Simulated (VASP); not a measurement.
# MoOs (P-6m2) in VASP: further runs

The runs below take MoOs through single point, with PBEsol.

Everything below comes from runs of VASP 6.6.1. Logs are shortened: lines on timing, memory, paths and dates and some standing lists are left out, and cuts for length are marked.

**1. Starting point**

Symmetry: P-6m2, No. 187, hexagonal system. Conventional cell: a = 2.782 Å, b = 2.782 Å, c = 4.507 Å, α = 90.00°, β = 90.00°, γ = 120.00°. Mo (site symmetry -6m2) has 6 Os at 2.77 Å and 6 Mo at 2.78 Å as nearest neighbours. Os (site symmetry -6m2) has 6 Mo at 2.77 Å and 6 Os at 2.78 Å as nearest neighbours.

The cell comes from a database or a generator and needn't be the stable form of this composition.

**2. Single point, PBEsol**

Contents of INCAR:

```
ALGO = Normal ; EDIFF = 1E-6
ENCUT = 520 ; GGA = PS
ISIF = 2 ; ISMEAR = 0
LASPH = T ; LCHARG = T
LELF = T ; LREAL = F
LVHAR = T ; LWAVE = F
NBANDS = 18 ; NELM = 80
PREC = Accurate ; SIGMA = 0.1
```

Contents of KPOINTS:

```
k-points
0
Gamma
  3 3 2
```

Contents of POSCAR:

```
MoOs
1.0
    2.7817556900      0.0000000000      0.0000000000
   -1.3908778400      2.4090710900      0.0000000000
    0.0000000000      0.0000000000      4.5070550000
Mo Os
1 1
Direct
    0.6666666700      0.3333333300      0.5000000000
    0.3333333300      0.6666666700      0.0000000000
```

Potentials or basis: VASP PAW PBE potentials, release 64 (Mo_sv, Os).

Launch:

```
$ cat potpaw_PBE.64/Mo_sv/POTCAR potpaw_PBE.64/Os/POTCAR > POTCAR
$ mpirun -np 1 vasp_std > vasp.out
```

OUTCAR:

```text
EDIFF = 1E-6
   ENCUT = 520
   GGA = PS
   ISIF = 2
   ISMEAR = 0
   LASPH = T
   LREAL = F
   NELM = 80
   PREC = Accurate

 ion  position               nearest neighbor table
   1  0.667  0.333  0.500-   2 2.77   2 2.77   2 2.77   2 2.77   2 2.77   2 2.77
   2  0.333  0.667  0.000-   1 2.77   1 2.77   1 2.77   1 2.77   1 2.77   1 2.77

  LATTYP: Found a hexagonal cell.
 ALAT       =     2.7817556900
 C/A-ratio  =     1.6202195672

  Lattice vectors:

 A1 = (   2.7817556900,   0.0000000000,   0.0000000000)
 A2 = (  -1.3908778400,   2.4090710900,   0.0000000000)
 A3 = (   0.0000000000,   0.0000000000,   4.5070550000)

Analysis of symmetry for initial positions (statically):
=====================================================================
 Subroutine PRICEL returns:
 Original cell was already a primitive cell.

 Routine SETGRP: Setting up the symmetry group for a
 hexagonal supercell.

 Subroutine GETGRP returns: Found 12 space group operations
 (whereof 12 operations were pure point group operations)
 out of a pool of 24 trial point group operations.

The static configuration has the point symmetry D_3h.

Analysis of symmetry for dynamics (positions and initial velocities):
=====================================================================
 Subroutine PRICEL returns:
 Original cell was already a primitive cell.

 Routine SETGRP: Setting up the symmetry group for a
 hexagonal supercell.

 Subroutine GETGRP returns: Found 12 space group operations
 (whereof 12 operations were pure point group operations)
 out of a pool of 24 trial point group operations.

The dynamic configuration has the point symmetry D_3h.

 Subroutine INISYM returns: Found 12 space group operations
 (whereof 12 operations are pure point group operations),
 and found     1 'primitive' translations

----------------------------------------------------------------------------------------

                                     Primitive cell

  volume of cell :      30.2038

  direct lattice vectors                    reciprocal lattice vectors
     2.781755690  0.000000000  0.000000000     0.359485200  0.207548877  0.000000000
    -1.390877840  2.409071090  0.000000000     0.000000000  0.415097755  0.000000000
     0.000000000  0.000000000  4.507055000     0.000000000  0.000000000  0.221874373

  length of vectors
     2.781755690  2.781755683  4.507055000     0.415097754  0.415097755  0.221874373

  position of ions in fractional coordinates (direct lattice)
     0.666666670  0.333333330  0.500000000
     0.333333330  0.666666670  0.000000000

  ion indices of the primitive-cell ions
   primitive index   ion index
                 1           1
                 2           2

----------------------------------------------------------------------------------------

 KPOINTS: k-points

Automatic generation of k-mesh.
 Grid dimensions read from file:
 generate k-points for:    3    3    2

 Generating k-lattice:

  Cartesian coordinates                     Fractional coordinates (reciprocal lattice)
     0.119828400  0.069182959  0.000000000     0.333333333 -0.000000000  0.000000000
     0.000000000  0.138365918  0.000000000     0.000000000  0.333333333  0.000000000
     0.000000000  0.000000000  0.110937186     0.000000000  0.000000000  0.500000000

  Length of vectors
     0.138365918  0.138365918  0.110937186

  Shift w.r.t. Gamma in fractional coordinates (k-lattice)
     0.000000000  0.000000000  0.000000000

 Subroutine IBZKPT returns following result:
 ===========================================

 Found      6 irreducible k-points:

 Following reciprocal coordinates:
            Coordinates               Weight
  0.000000  0.000000  0.000000      1.000000
  0.333333  0.000000  0.000000      6.000000
  0.333333  0.333333  0.000000      2.000000
  0.000000  0.000000  0.500000      1.000000
  0.333333  0.000000  0.500000      6.000000
  0.333333  0.333333  0.500000      2.000000
   k-points           NKPTS =      6   k-points in BZ     NKDIM =      6   number of bands    NBANDS=     18
   number of dos      NEDOS =    301   number of ions     NIONS =      2
   total plane-waves  NPLWV =  20736
   dimension x,y,z NGX =    24 NGY =   24 NGZ =   36
   dimension x,y,z NGXF=    48 NGYF=   48 NGZF=   72
   ions per type =               1   1
   NGX,Y,Z   is equivalent  to a cutoff of  14.34, 14.34, 13.28 a.u.
   NGXF,Y,Z  is equivalent  to a cutoff of  28.69, 28.69, 26.56 a.u.
 SYSTEM =  unknown system
   PREC   = accura    normal or accurate (medium, high low for compatibility)
   ISTART =      0    job   : 0-new  1-cont  2-samecut
   ICHARG =      2    charge: 1-file 2-atom 10-const
   ISPIN  =      1    spin polarized calculation?
   LNONCOLLINEAR =      F non collinear calculations
   LSORBIT =      F    spin-orbit coupling
   LASPH  =      T    aspherical Exc in radial PAW
   ENCUT  =  520.0 eV  38.22 Ry    6.18 a.u.   5.17  5.17  8.38*2*pi/ulx,y,z
   NELM   =     80;   NELMIN=  2; NELMDL= -5     # of ELM steps
   EDIFF  = 0.1E-05   stopping-criterion for ELM
   LREAL  =      F    real-space projection
   EDIFFG = 0.1E-04   stopping-criterion for IOM
   NSW    =      0    number of steps for IOM
   IBRION =     -1    ionic relax: 0-MD 1-quasi-New 2-CG
   NFREE  =      0    steps in history (QN), initial steepest desc. (CG)
   ISIF   =      2    stress and relaxation
   ISYM   =      2    0-nonsym 1-usesym 2-fastsym
   POTIM  = 0.5000    time-step for ionic-motion
   TEBEG  =    0.0;   TEEND  =   0.0 temperature during run
   PSTRESS=    0.0 pullay stress
   NELECT =      22.0000    total number of electrons
   NUPDOWN=      -1.0000    fix difference up-down
   EMIN   =  10.00;   EMAX   =-10.00  energy-range for DOS
   EFERMI =   0.00;   METHOD = LEGACY
   ISMEAR =     0;   SIGMA  =   0.10  broadening in eV -4-tet -1-fermi 0-gaus
   EFERMI_NEDOS =   21; number of points for ismear=-14 and -15
   IALGO  =     38    algorithm
   IMIX   =      4    mixing-type and parameters
     AMIX     =   0.40;   BMIX     =  1.00
     AMIX_MAG =   1.60;   BMIX_MAG =  1.00
  volume/ion in A,a.u.               =      15.10       101.91
  Fermi-wavevector in a.u.,A,eV,Ry     =   1.472975  2.783518 29.519934  2.169654
  Thomas-Fermi vector in A             =   2.587924
   LORBIT       =      0    0 simple, 1 ext, 2 COOP (PROOUT), +10 PAW based schemes
   GGA     = PS    functional components
   LHFCALC =     F    Hartree Fock is set to
   AEXX    =    0.0000 exact exchange contribution
   IVDW    =     0    specifies the selected vdW correction
   LEPSILON=     F    determine dielectric tensor
   LRPA    =     F    only Hartree local field effects (RPA)
 non-spin polarized calculation
 Gauss-broadening in eV      SIGMA  =   0.10
  energy-cutoff  :      520.00
  volume of cell :       30.20
 maximum number of plane-waves:       823
 NGX is ok and might be reduce to    24
   NGX = 11   NGY = 11   NGZ = 17

 number of electron      22.0000000 magnetization

 Free energy of the ion-electron system (eV)
  ---------------------------------------------------
  ext. energy  EPLUGINS =         0.00000000
  ---------------------------------------------------
  free energy    TOTEN  =       -23.06587076 eV

  energy without entropy =      -23.03893357  energy(sigma->0) =      -23.05240217

 E-fermi :  10.3355     XC(G=0): -13.7091

 val. band max:       10.1988352617   @ k =   0.3333   0.3333   0.0000
 cond. band min:      10.3523875787   @ k =   0.3333   0.0000   0.5000
 fundamental gap:      0.1535523170
 Fermi energy:        10.3354879049

 k-point     1 :       0.0000    0.0000    0.0000
  band No.  band energies     occupation
      1     -50.4370      2.00000
      2     -24.6108      2.00000
      3     -23.8904      2.00000
      4     -23.8904      2.00000
      5       1.3784      2.00000
      6       4.5352      2.00000
[... 10 lines left out ...]
     17      20.3156      0.00000
     18      24.0031      0.00000

 k-point     2 :       0.3333    0.0000    0.0000
  band No.  band energies     occupation
      1     -50.2989      2.00000
      2     -24.7839      2.00000
      3     -24.4889      2.00000
      4     -24.0962      2.00000
      5       4.1687      2.00000
      6       5.4323      2.00000
[... 10 lines left out ...]
     17      20.1694      0.00000
     18      21.7942      0.00000

 k-point     3 :       0.3333    0.3333    0.0000
  band No.  band energies     occupation
      1     -50.2286      2.00000
      2     -24.7234      2.00000
      3     -24.7093      2.00000
      4     -24.4265      2.00000
      5       5.3825      2.00000
      6       6.2690      2.00000
[... 10 lines left out ...]
     17      18.0654      0.00000
     18      24.5953      0.00000

 k-point     4 :       0.0000    0.0000    0.5000
  band No.  band energies     occupation
      1     -50.4342      2.00000
      2     -24.6491      2.00000
      3     -23.8910      2.00000
      4     -23.8910      2.00000
      5       2.6652      2.00000
      6       4.9194      2.00000
[... 10 lines left out ...]
     17      23.5397      0.00000
     18      23.8418      0.00000

 k-point     5 :       0.3333    0.0000    0.5000
  band No.  band energies     occupation
      1     -50.2983      2.00000
      2     -24.7763      2.00000
      3     -24.4940      2.00000
      4     -24.0983      2.00000
      5       4.3420      2.00000
      6       5.2386      2.00000
[... 10 lines left out ...]
     17      22.5602      0.00000
     18      24.3696      0.00000

 k-point     6 :       0.3333    0.3333    0.5000
  band No.  band energies     occupation
      1     -50.2292      2.00000
      2     -24.7136      2.00000
      3     -24.7112      2.00000
      4     -24.4162      2.00000
      5       6.0961      2.00000
      6       6.1858      2.00000
[... 10 lines left out ...]
     17      19.6746      0.00000
     18      21.3018      0.00000

------------------------ aborting loop because EDIFF is reached ----------------------------------------

  FORCE on cell =-STRESS in cart. coord.  units (eV):
  Direction    XX          YY          ZZ          XY          YZ          ZX
  --------------------------------------------------------------------------------------
  -------------------------------------------------------------------------------------
  Total       -0.7435485     -0.7435485     -1.3168867     -0.0000000      0.0000000     -0.0000000
  in kB      -39.4419537    -39.4419536    -69.8550062     -0.0000001      0.0000000     -0.0000000
  external PRESSURE =     -49.5796378 kB  Pullay stress =       0.0000000 kB

 VOLUME and BASIS-vectors are now :
 -----------------------------------------------------------------------------
  energy-cutoff  :      520.00
  volume of cell :       30.20
      direct lattice vectors                 reciprocal lattice vectors
     2.781755690  0.000000000  0.000000000     0.359485200  0.207548877  0.000000000
    -1.390877840  2.409071090  0.000000000     0.000000000  0.415097755  0.000000000
     0.000000000  0.000000000  4.507055000     0.000000000  0.000000000  0.221874373

 POSITION                                       TOTAL-FORCE (eV/Angst)
 -----------------------------------------------------------------------------------
      1.39088      0.80302      2.25353         0.000000     -0.000000      0.000000
     -0.00000      1.60605      0.00000        -0.000000      0.000000      0.000000
 -----------------------------------------------------------------------------------
    total drift:                               -0.000023      0.000013      0.000000

  FREE ENERGIE OF THE ION-ELECTRON SYSTEM (eV)
  ---------------------------------------------------
  free  energy   TOTEN  =       -23.0658707601 eV

  energy  without entropy=      -23.0389335748  energy(sigma->0) =      -23.05240217
```

Wall time 5.9 s (1 thread of Intel Xeon Platinum 8375C at 2.90GHz (Ice Lake), shared host); peak memory 0.15 GiB.

Results:

- Free energy: -23.0659 eV
- Pressure: -5.0 GPa
- Band gap on the k mesh: none (metal or under the smearing width)

Caveat: the k mesh is coarse (spacing up to 0.87 Å⁻¹), so the values aren't converged; the PAW data sets were made with another functional, which shifts forces and pressure a little. The run has no spin-orbit coupling, so splittings on Os are missing.

[end of part 1 of 2]
